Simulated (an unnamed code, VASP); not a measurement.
# HfO2: VASP beside the unnamed code

Aim: how closely do two programs agree when they are given the same cell, functional and k mesh? The structure shown is the end of the unnamed-code relaxation below.

Calculated with the unnamed code; plane waves, with VASP 6.6.1 beside it; PBEsol.

## (1) Starting point

It takes space group I4/mmm (No. 139, tetragonal). Conventional cell: a = 3.460 Å, b = 3.460 Å, c = 5.108 Å, α = 90.00°, β = 90.00°, γ = 90.00°. O has 4 Hf at 2.15 Å nearest. Hf has 8 O at 2.15 Å nearest. Farther neighbours and most contacts between anions are not listed.

As a file:

```cif
data_structure
_symmetry_space_group_name_H-M 'I4/mmm'
_symmetry_Int_Tables_number 139
_cell_length_a 3.4600
_cell_length_b 3.4600
_cell_length_c 5.1077
_cell_angle_alpha 90.000
_cell_angle_beta 90.000
_cell_angle_gamma 90.000
_cell_volume 61.15
loop_
_atom_site_label
_atom_site_type_symbol
_atom_site_symmetry_multiplicity
_atom_site_Wyckoff_symbol
_atom_site_fract_x
_atom_site_fract_y
_atom_site_fract_z
_atom_site_occupancy
O1 O 4 d 0.00000 0.50000 0.25000 1
Hf1 Hf 2 a 0.00000 0.00000 0.00000 1
```

## (2) the unnamed code: relaxation, PBEsol

The unnamed code runs on its PAW soft_1 files.

This run makes the geometry at which the two programs are then compared.

Input file input.yaml:

```yaml
crystal:
  lattice:
    - [0.0, 2.4465868196, 2.5426482947]
    - [2.4465868196, 0.0, 2.5426482947]
    - [2.4465868196, 2.4465868196, 0.0]
  atoms:
    - { symbol: O, position: [0.25, 0.25, 0.25] }
    - { symbol: O, position: [0.75, 0.75, 0.75] }
    - { symbol: Hf, position: [0.0, 0.0, 0.0] }
  conventional_axes: [[-1, 1, 1], [1, -1, 1], [1, 1, -1]]
kpoints:
  mp_grid: { grid: [8, 8, 8] }
hamiltonian:
  xc: pbesol
  pseudopotentials: { kind: paw, paw: { folder: soft_1 }, xc_functional: pbe }
scf:
  occupations: { method: fixed }
output:
  forces: true
  stress: true
  eigenvalues: true
relax:
  adjacent_minimum: "off"
  f_tol: 0.001
  max_steps: 60
  cell: { stress_tol: 0.01, fix: [a, b, gamma] }
```

Launch:

```
$ dft run input.yaml --threads 4 --pin off --max-ram 10240MiB --backend cpu --events-out ev --progress --plain --runs-dir out
```

Numbers of over 12 decimals in the logs are rounded to 6 here.

Log:

```text
Engine: dft, x86_64-unknown-linux-gnu
Pseudopotentials: kind: paw
Pseudopotential: O, paw, valence charge 6, recommended cutoff 420 eV (normal), soft_1/O.paw
Pseudopotential: Hf, paw, valence charge 26, recommended cutoff 420 eV (normal), soft_1/Hf.paw
Functional definition: PBEsol
  exchange = pbesol_x
  correlation = pbesol_c
Crystal: 3 atoms, lattice volume = 30.440 Å³
Basis set: ecut = 420 eV, 593 PW (Γ), exchange–correlation on 48×48×48 points (8 copies of the dense FFT grid, shifted against one another)
Bands: 23, of which v1, the nominal top of the filled ones, is band 19 counted from 1 (18 counted from 0)
Symmetry: 16 space group operations
Space group: I4/mmm (ITA 139), of the structure as read, at distance tolerance 3.1e-5 Å
k-points: 59 of 512
Non-local potential: O, projectors of the file, l = 0: 2, l = 1: 2, l = 2: 1
Non-local potential: Hf, projectors of the file, l = 0: 3, l = 1: 2, l = 2: 2, l = 3: 3
PAW form: soft (Blöchl's): semilocal exchange-correlation on the pseudo side does not see the compensation charge
PAW frozen core: O, regenerated for the run's functional, and the local potential with it (the file was generated under x = pbe(κ = 0.804, μ = 0.219515), c = pbe(β = 0.066725))
PAW frozen core: Hf, regenerated for the run's functional, and the local potential with it (the file was generated under x = pbe(κ = 0.804, μ = 0.219515), c = pbe(β = 0.066725))
PAW one-centre angular grid: O, 110 points (default); XC on 64 Gauss nodes
PAW one-centre angular grid: Hf, 590 points (default); XC on 64 Gauss nodes
Initial density: superposition of atomic densities (chi_scale 0.1, normalization cell, long waves kept (reshape's long-wave potential 0.00 eV rms))
Initial wavefunctions: pseudopotential atomic-orbital guess
Functional: x = pbesol(κ = 0.804, μ = 0.123457), c = pbesol(β = 0.046)
SCF iter   1: F=—  HF=-16726.330675 eV  |F-HF|=—  |Δ(HF+E_count)|=         —  Δρ=9.11e-2  dr2=1.90e0  ethr=3.10e-3  ⟨swp⟩=4.1  Hψ=4532  notcnv=0  defer=108
preconditioner: auto → none  [insulator: Δε(μ)=2.812 eV  Ē_g=19.560 eV  n_scr=14 (ndim 8)  ℏωp=40.4 eV  f_vac=0.000  ε∞_Penn≈5.3]
SCF iter   2: F=—  HF=-16725.791796 eV  |F-HF|=—  |Δ(HF+E_count)|=   5.39e-1  Δρ=3.49e-2  dr2=2.96e-1  ethr=3.10e-3  ⟨swp⟩=2.2  Hψ=3169  notcnv=0  defer=98
SCF iter   3: F=—  HF=-16725.744760 eV  |F-HF|=—  |Δ(HF+E_count)|=   4.70e-2  Δρ=2.60e-2  dr2=1.13e-1  ethr=7.79e-4  ⟨swp⟩=2.0  Hψ=2363  notcnv=0  defer=118
SCF iter   4: F=—  HF=-16725.723452 eV  |F-HF|=—  |Δ(HF+E_count)|=   2.13e-2  Δρ=5.69e-3  dr2=4.88e-3  ethr=2.96e-4  ⟨swp⟩=2.5  Hψ=2713  notcnv=0  defer=118
SCF iter   5: F=—  HF=-16725.726248 eV  |F-HF|=—  |Δ(HF+E_count)|=   2.80e-3  Δρ=2.69e-3  dr2=7.26e-4  ethr=1.28e-5  ⟨swp⟩=2.1  Hψ=2810  notcnv=0  defer=118
SCF iter   6: F=—  HF=-16725.726590 eV  |F-HF|=—  |Δ(HF+E_count)|=   3.43e-4  Δρ=2.02e-4  dr2=3.74e-6  ethr=1.91e-6  ⟨swp⟩=2.0  Hψ=2243  notcnv=0  defer=118
SCF iter   7: F=—  HF=-16725.726560 eV  |F-HF|=—  |Δ(HF+E_count)|=   3.01e-5  Δρ=1.38e-5  dr2=3.58e-8  ethr=2.63e-10  ⟨swp⟩=7.6  Hψ=9261  notcnv=0
SCF iter   8: F=-16725.726560 eV  HF=-16725.726560 eV  |F-HF|=2.80e-10  |Δ(HF+E_count)|=   3.86e-9  Δρ=1.83e-6  dr2=4.62e-10  ethr=9.41e-11  ⟨swp⟩=3.3  Hψ=5886  notcnv=0
SCF 1 converged in 8 iterations: F = -16725.726560 eV  dr2 = 4.62e-10
  greatest PAW one-centre occupation: 0.999 electrons in one spin orbital (limit 2), on the Hf atom at site 2 (counted from 0), in its partial waves of l = 3
relax step   1: F+E_penalty+E_count = -16725.72656002 eV  Δ(F+E_penalty+E_count) = +0.000e0 eV  max|allowed force component| = 1.735e-18 eV/Å  Δτ_max = 0.0000 Å  P = +15.695 GPa  Ω = 30.440 Å³  fix = [a, b, gamma]  reactions: a +22.132, b +22.132 GPa  (8 SCF iters, dr2 threshold 1.00e-7 eV, accepted)
[...]
relax step   3: F+E_penalty+E_count = -16725.72715705 eV  Δ(F+E_penalty+E_count) = -6.510e-4 eV  max|allowed force component| = 1.735e-18 eV/Å  Δτ_max = 0.0000 Å  P = +14.267 GPa  Ω = 30.571 Å³  energy of the carried Pulay correction = -5.543e-4 eV  fix = [a, b, gamma]  reactions: a +21.405, b +21.405 GPa  (4 SCF iters, dr2 threshold 3.00e-7 eV, accepted)
[...]
relax step   4: F+E_penalty+E_count = -16725.72775338 eV  Δ(F+E_penalty+E_count) = -5.963e-4 eV  max|allowed force component| = 1.735e-18 eV/Å  Δτ_max = 0.0000 Å  P = +14.301 GPa  Ω = 30.571 Å³  fix = [a, b, gamma]  reactions: a +21.428, b +21.428 GPa  stress off target by 4.70e-2 GPa on what of the cell is left free  SCF on the basis re-selected at this cell (its energy is not comparable with the rows above)  (7 SCF iters)
[...]
relax step   5: F+E_penalty+E_count = -16725.72774449 eV  Δ(F+E_penalty+E_count) = +8.890e-6 eV  max|allowed force component| = 1.735e-18 eV/Å  Δτ_max = 0.0000 Å  P = +14.277 GPa  Ω = 30.573 Å³  energy of the carried Pulay correction = -9.215e-6 eV  fix = [a, b, gamma]  reactions: a +21.416, b +21.416 GPa  (2 SCF iters, dr2 threshold 5.53e-9 eV, accepted)
[...]
relax step   6: F+E_penalty+E_count = -16725.72775623 eV  Δ(F+E_penalty+E_count) = -1.174e-5 eV  max|allowed force component| = 3.155e-30 eV/Å  Δτ_max = 0.0000 Å  P = +14.278 GPa  Ω = 30.573 Å³  fix = [a, b, gamma]  reactions: a +21.416, b +21.416 GPa  stress off target by 1.23e-3 GPa on what of the cell is left free  SCF on the basis re-selected at this cell (its energy is not comparable with the rows above)  (6 SCF iters)
basis re-selected at this cell: Δ(F+E_penalty+E_count) = -1.174e-5 eV, ΔP = +0.001 GPa vs the last step (what re-selecting the basis moved, of the pressure what is left beyond the Pulay correction that the steps carried, after the strain that the cell walked since its last selection, with what the two solves' SCF thresholds leave and, on support functions, any second-order correction that the steps lacked; it is no m [...]
SCF converged after 6 iterations
Free energy (F): -16725.727756 eV
Harris-Foulkes:  -16725.727756 eV  (|F-HF|=3.64e-12)
Internal energy: -16725.727756 eV  (E = F + TS)
E sigma→0 (E₀):  -16725.727756 eV
Fermi energy:    16.118597 eV
--- Per-component energies (eV) ---
  E_band       = 52.803646
  E_kinetic    = 747.471025
  E_local      = -6791.188229  (includes V_loc(G=0)·N_el)
  E_nonlocal   = 177.454358
  E_hartree    = 3255.966365
  E_xc         = -407.366811
  E_vxc        = -438.042296  (∫ρ·V_xc dr)
  E_paw        = -7894.256601  (= ΣΔE_a)
  E_vpaw       = -154.825608  (= ΣTr[D̂ρ^β])
  E_aug_tail   = 0.001661  (compensation charges beyond the density's cutoff)
  E_ewald      = -5815.131156
  E_core_change = 1.321632  (= ΣΔE_core)
  E_smearing   = -0.000000  (= −TS)
  E_closure    = -0.000000  (closes the sum)
  Σ components = -16725.727756   (vs F -16725.727756, Δ=0.00e0)
--- Forces (eV/Å), atoms counted from 1 ---
  atom   1  O      0.00000000     0.00000000     0.00000000
  atom   2  O      0.00000000     0.00000000     0.00000000
  atom   3  Hf    -0.00000000     0.00000000    -0.00000000
  max |Σ_I F_I| component: 4.73e-30 eV/Å
--- Stress (GPa, compression-positive) ---
       21.416264       0.000000       0.000000
        0.000000      21.416264       0.000000
        0.000000      -0.000000       0.001232
  P = ⅓ Tr σ = 14.2779 GPa (142.779 kbar)
--- Band table (eV; the first three rows and the last of 59) ---
  k-point 0: bands = [... 15 lower, 10.1100, 14.9024, 15.4863, 15.4863, 19.4747, 20.0887, 22.1153, 27.0511]
  k-point 1: bands = [... 15 lower, 10.5781, 14.5470, 15.0592, 15.1492, 19.8672, 20.3855, 22.7044, 26.2967]
  k-point 2: bands = [... 15 lower, 11.6944, 13.7878, 14.3518, 14.5360, 20.5059, 20.7625, 23.2369, 25.7202]
  k-point 58: bands = [... 15 lower, 12.3068, 14.3636, 14.3636, 15.6484, 19.7125, 21.6859, 22.5861, 24.3917]
--- Relaxed structure (4 steps of the walk, 4 accepted, 2 SCFs on fresh bases) ---
  F+E_penalty+E_count = -16725.72775623 eV   max|allowed force component| = 3.155e-30 eV/Å   (the final SCF, on the basis selected at the relaxed cell)
  cell:  # Å, volume = 30.5734 Å³
    - [0.0, 2.4465868196, 2.553830]
    - [2.4465868196, 0.0, 2.553830]
    - [2.4465868196, 2.4465868196, 0.0]
  atoms:
    - { symbol: O, position: [0.25, 0.25, 0.25] }
    - { symbol: O, position: [0.75, 0.75, 0.75] }
    - { symbol: Hf, position: [0, 0, 0] }
```

Run time: 2.7 s. Hardware: 4 threads of Intel Xeon Platinum 8559C (Emerald Rapids), shared host; peak memory 0.41 GiB.

## (3) VASP: single point, PBEsol, pair 1

The same cell, functional and mesh now go to VASP, with its own data sets.

Lines of VASP's logs that name or quote its potential files are left out.

Input file INCAR:

```
SYSTEM = HfO2
PREC = Accurate
ENCUT = 600
EDIFF = 1E-06
NELM = 120
ISMEAR = 0
SIGMA = 0.01
LREAL = .FALSE.
ALGO = Normal
GGA = PS
NBANDS = 17
LASPH = .TRUE.
LORBIT = 11
LWAVE = .FALSE.
LCHARG = .FALSE.
ISIF = 2
GGA_COMPAT = .FALSE.
EFERMI = MIDGAP
KPAR = 2
```

Input file POSCAR:

```
HfO2
1.0
    0.0000000000      2.4465868196      2.5538298891
    2.4465868196      0.0000000000      2.5538298891
    2.4465868196      2.4465868196      0.0000000000
O Hf
2 1
Direct
    0.2500000000      0.2500000000      0.2500000000
    0.7500000000      0.7500000000      0.7500000000
    0.0000000000      0.0000000000      0.0000000000
```

Input file KPOINTS:

```
Automatic mesh
0
Gamma
8 8 8
0 0 0
```

PAW data sets: O and Hf_pv (PBE family, release 64).

Launch:

```
$ mpirun -np 2 vasp_std
```

Log:

```text
[banner, memory and clock lines left out]
running    2 mpi-ranks, on    1 nodes
 distrk:  each k-point on    1 cores,    2 groups
 distr:  one band on    1 cores,    1 groups

 POSCAR found type information on POSCAR O Hf
 POSCAR found :  2 types and       3 ions
|                                                                             |
|               ----> ADVICE to this user running VASP <----                  |
|                                                                             |
|     You enforced a specific xc type in the INCAR file but a different       |
|     [... a line on the potential file left out ...]
|     I HOPE YOU KNOW WHAT YOU ARE DOING!                                     |
|                                                                             |

 LDA part: xc-table for (Slater+PW92), standard interpolation
 POSCAR, INCAR and KPOINTS ok, starting setup
 FFT: planning ... GRIDC
 FFT: planning ... GRID_SOFT
 FFT: planning ... GRID
 WAVECAR not read
 entering main loop
       N       E                     dE             d eps       ncg     rms          rms(c)
DAV:   1     0.103753858681E+03    0.10375E+03   -0.14049E+04  2006   0.145E+03
DAV:   2    -0.327092728226E+02   -0.13646E+03   -0.13314E+03  2619   0.318E+02
DAV:   3    -0.367142651159E+02   -0.40050E+01   -0.39951E+01  2327   0.500E+01
DAV:   4    -0.367356475185E+02   -0.21382E-01   -0.21378E-01  2574   0.401E+00
DAV:   5    -0.367357803219E+02   -0.13280E-03   -0.13280E-03  2391   0.290E-01    0.561E+01
DAV:   6    -0.316956444149E+02    0.50401E+01   -0.19828E+01  2053   0.328E+01    0.464E+01
DAV:   7    -0.315879877626E+02    0.10766E+00   -0.63380E-01  2311   0.697E+00    0.297E+01
DAV:   8    -0.315612162814E+02    0.26771E-01   -0.16339E-01  2088   0.400E+00    0.720E+00
DAV:   9    -0.315492883814E+02    0.11928E-01   -0.38229E-02  2134   0.170E+00    0.240E+00
DAV:  10    -0.315491207746E+02    0.16761E-03   -0.27059E-03  2331   0.416E-01    0.885E-02
DAV:  11    -0.315491195044E+02    0.12702E-05   -0.14162E-04  2371   0.103E-01    0.133E-01
DAV:  12    -0.315491226483E+02   -0.31438E-05   -0.19197E-05  2195   0.328E-02    0.309E-02
DAV:  13    -0.315491230474E+02   -0.39913E-06   -0.65401E-07  1749   0.720E-03
   1 F= -.31549123E+02 E0= -.31549123E+02  d E =0.000000E+00
```

Parts of OUTCAR (step 3):

```text
ion  position               nearest neighbor table
   1  0.250  0.250  0.250-   3 2.15   3 2.15   3 2.15   3 2.15
   2  0.750  0.750  0.750-   3 2.15   3 2.15   3 2.15   3 2.15
   3  0.000  0.000  0.000-   2 2.15   2 2.15   2 2.15   1 2.15   2 2.15   1 2.15   1 2.15   1 2.15

  LATTYP: Found a body centered tetragonal cell.
 ALAT       =     3.4599962618
 C/A-ratio  =     1.4762038429

 Subroutine GETGRP returns: Found 16 space group operations
 (whereof 16 operations were pure point group operations)

The static configuration has the point symmetry D_4h.

 Found     59 irreducible k-points:

   k-points           NKPTS =     59   k-points in BZ     NKDIM =     59   number of bands    NBANDS=     17

   dimension x,y,z NGX =    28 NGY =   28 NGZ =   28
   dimension x,y,z NGXF=    56 NGYF=   56 NGZF=   56

   ENCUT  =  600.0 eV  44.10 Ry    6.64 a.u.   7.06  7.06  6.91*2*pi/ulx,y,z

   NELECT =      22.0000    total number of electrons

 k-points in reciprocal lattice and weights: Automatic mesh
   0.00000000  0.00000000  0.00000000       0.002
   0.12500000  0.00000000  0.00000000       0.016
   0.25000000  0.00000000  0.00000000       0.016
   0.37500000  0.00000000  0.00000000       0.016
   0.50000000  0.00000000  0.00000000       0.008
   0.12500000  0.12500000  0.00000000       0.004
   0.25000000  0.12500000  0.00000000       0.016
   0.37500000  0.12500000  0.00000000       0.016
   0.50000000  0.12500000  0.00000000       0.016
[...]
-0.37500000  0.12500000  0.50000000       0.008
  -0.25000000  0.25000000  0.50000000       0.004

 average (electrostatic) potential at core
       1 -69.0768       2 -69.0768       3 -36.2025

 E-fermi :   6.5674

 k-point     1 :       0.0000    0.0000    0.0000
  band No.  band energies     occupation
    ...
      7      -1.1171      2.00000
      8      -1.0667      2.00000
      9       3.6620      2.00000
     10       4.2569      2.00000
     11       4.2570      2.00000
     12       8.2561      0.00000
     13       8.8643      0.00000
     14      10.9446      0.00000
     15      15.8338      0.00000
     16      15.9262      0.00000
    ...

 k-point     2 :       0.1250    0.0000    0.0000
  band No.  band energies     occupation
    ...
      7      -0.9299      2.00000
      8      -0.6240      2.00000
      9       3.3117      2.00000
     10       3.8331      2.00000
     11       3.9225      2.00000
     12       8.6492      0.00000
     13       9.1635      0.00000
     14      11.5362      0.00000
     15      15.0775      0.00000
     16      15.5734      0.00000
    ...

 k-point     3 :       0.2500    0.0000    0.0000
  band No.  band energies     occupation
    ...
      7      -0.5112      2.00000
      8       0.4576      2.00000
      9       2.5706      2.00000
     10       3.1298      2.00000
     11       3.3117      2.00000
     12       9.2905      0.00000
     13       9.5446      0.00000
     14      12.0522      0.00000
     15      14.5158      0.00000
     16      15.0467      0.00000
    ...

  Total        3.2601643      3.2601643     -0.9153174      0.0000000      0.0000000     -0.0000000
  in kB      170.8468008    170.8468008    -47.9666165      0.0000000      0.0000000     -0.0000000
  external PRESSURE =      97.9089950 kB  Pullay stress =       0.0000000 kB

  energy-cutoff  :      600.00
  volume of cell :       30.57
      direct lattice vectors                 reciprocal lattice vectors
     0.000000000  2.446586820  2.553829889    -0.204366343  0.204366343  0.195784379
     2.446586820  0.000000000  2.553829889     0.204366343 -0.204366343  0.195784379
     2.446586820  2.446586820  0.000000000     0.204366343  0.204366343 -0.195784379

 POSITION                                       TOTAL-FORCE (eV/Angst)
 -----------------------------------------------------------------------------------
      1.22329      1.22329      1.27691         0.000000      0.000000      0.000000
      3.66988      3.66988      3.83074        -0.000000     -0.000000     -0.000000
      0.00000      0.00000      0.00000        -0.000000      0.000000      0.000000
 -----------------------------------------------------------------------------------
    total drift:                                0.000000      0.000000      0.000000

  FREE ENERGIE OF THE ION-ELECTRON SYSTEM (eV)
  ---------------------------------------------------
  free  energy   TOTEN  =       -31.5491230474 eV

  energy  without entropy=      -31.5491230474  energy(sigma->0) =      -31.54912305

 total charge
# of ion       s       p       d       tot
------------------------------------------
    1        1.556   3.573   0.000   5.129
    2        1.556   3.573   0.000   5.129
    3        0.313   6.664   1.489   8.466
--------------------------------------------------
tot          3.425  13.810   1.489  18.724

[... 3 further parts left out ...]
```

Harder data sets than Hf_pv exist (the GW ones), and pressures, volumes and forces can shift noticeably with them.

## (4) Differences

Known differences besides the potentials themselves: fixed occupations in the unnamed code, narrow Gaussian smearing in VASP; the data sets hold 38 valence electrons in the unnamed code (on its PAW soft_1 files) and 22 in VASP; the cutoff is 420 eV in the unnamed code and 600 eV in VASP; the unnamed code makes its cores anew for this functional, VASP keeps those of its PBE data sets; the unnamed code's pressure holds a Pulay correction, VASP's none. Total energies have different zeros and are not compared.

The two programs side by side:

```
              quantity  unnamed  VASP  difference
        pressure (GPa)   14.28   9.79       +4.49
gap on the k mesh (eV)   3.356  3.377      -0.021
```

A gap on the mesh is an upper bound, since the band edges may lie between its points; neither run holds spin-orbit coupling, which can move the band edges of a compound of Hf.

## (5) the unnamed code: relaxation, PBEsol

This run makes the geometry at which the two programs are then compared. The cell compared in this pair holds 30.09 Å³, against 30.57 Å³ for the pair before.

The structure compared here is the end of the unnamed-code relaxation.

input.yaml: that of step 2 with these lines changed.

```diff
@@ -2,5 +2,5 @@
   lattice:
-    - [0.0, 2.4465868196, 2.5426482947]
-    - [2.4465868196, 0.0, 2.5426482947]
-    - [2.4465868196, 2.4465868196, 0.0]
+    - [0.0, 2.4213642751, 2.5538298891]
+    - [2.4213642751, 0.0, 2.5538298891]
+    - [2.4213642751, 2.4213642751, 0.0]
   atoms:
```

Launch:

```
$ dft run input.yaml --threads 4 --pin off --max-ram 10240MiB --backend cpu --events-out ev --progress --plain --runs-dir out
```

Log:

```text
[...]
Crystal: 3 atoms, lattice volume = 29.946 Å³
Basis set: ecut = 420 eV, 561 PW (Γ), exchange–correlation on 48×48×48 points (8 copies of the dense FFT grid, shifted against one another)
Bands: 23, of which v1, the nominal top of the filled ones, is band 19 counted from 1 (18 counted from 0)
Symmetry: 16 space group operations
[...]
k-points: 59 of 512
[...]
k-point 58: bands = [... 15 lower, 12.6137, 14.7315, 14.7315, 15.8871, 20.0612, 22.1046, 22.8639, 24.7721]
--- Relaxed structure (4 steps of the walk, 4 accepted, 2 SCFs on fresh bases) ---
[...]
cell:  # Å, volume = 30.0851 Å³
    - [0.0, 2.4213642751, 2.565670]
    - [2.4213642751, 0.0, 2.565670]
    - [2.4213642751, 2.4213642751, 0.0]
  atoms:
    - { symbol: O, position: [0.25, 0.25, 0.25] }
    - { symbol: O, position: [0.75, 0.75, 0.75] }
    - { symbol: Hf, position: [0, 0, 0] }
[key lines of the parts left out:]
SCF converged after 6 iterations
Free energy (F): -16725.627983 eV
Fermi energy:    16.528474 eV
P = ⅓ Tr σ = 19.6994 GPa (196.994 kbar)
```

The job ended after 2.8 s (4 threads of Intel Xeon Platinum 8559C (Emerald Rapids), shared host; peak memory 0.41 GiB).

(Continued in part 2 of 2.)

[Lines on the potential files, build, host, timing and source positions are cut from VASP's logs without a mark.]

[Logs are printed without paths, hosts, clocks, repeated set-up lines and the standing remarks that a program may print on its own settings, such as how far it seeks lower states.]

[Hosts, paths, dates, database ids (printed as entryN), source tags and the programs' standing remarks are cut or masked in the printed files.]

[VASP runs that did not converge can be left out without a line of their own.]
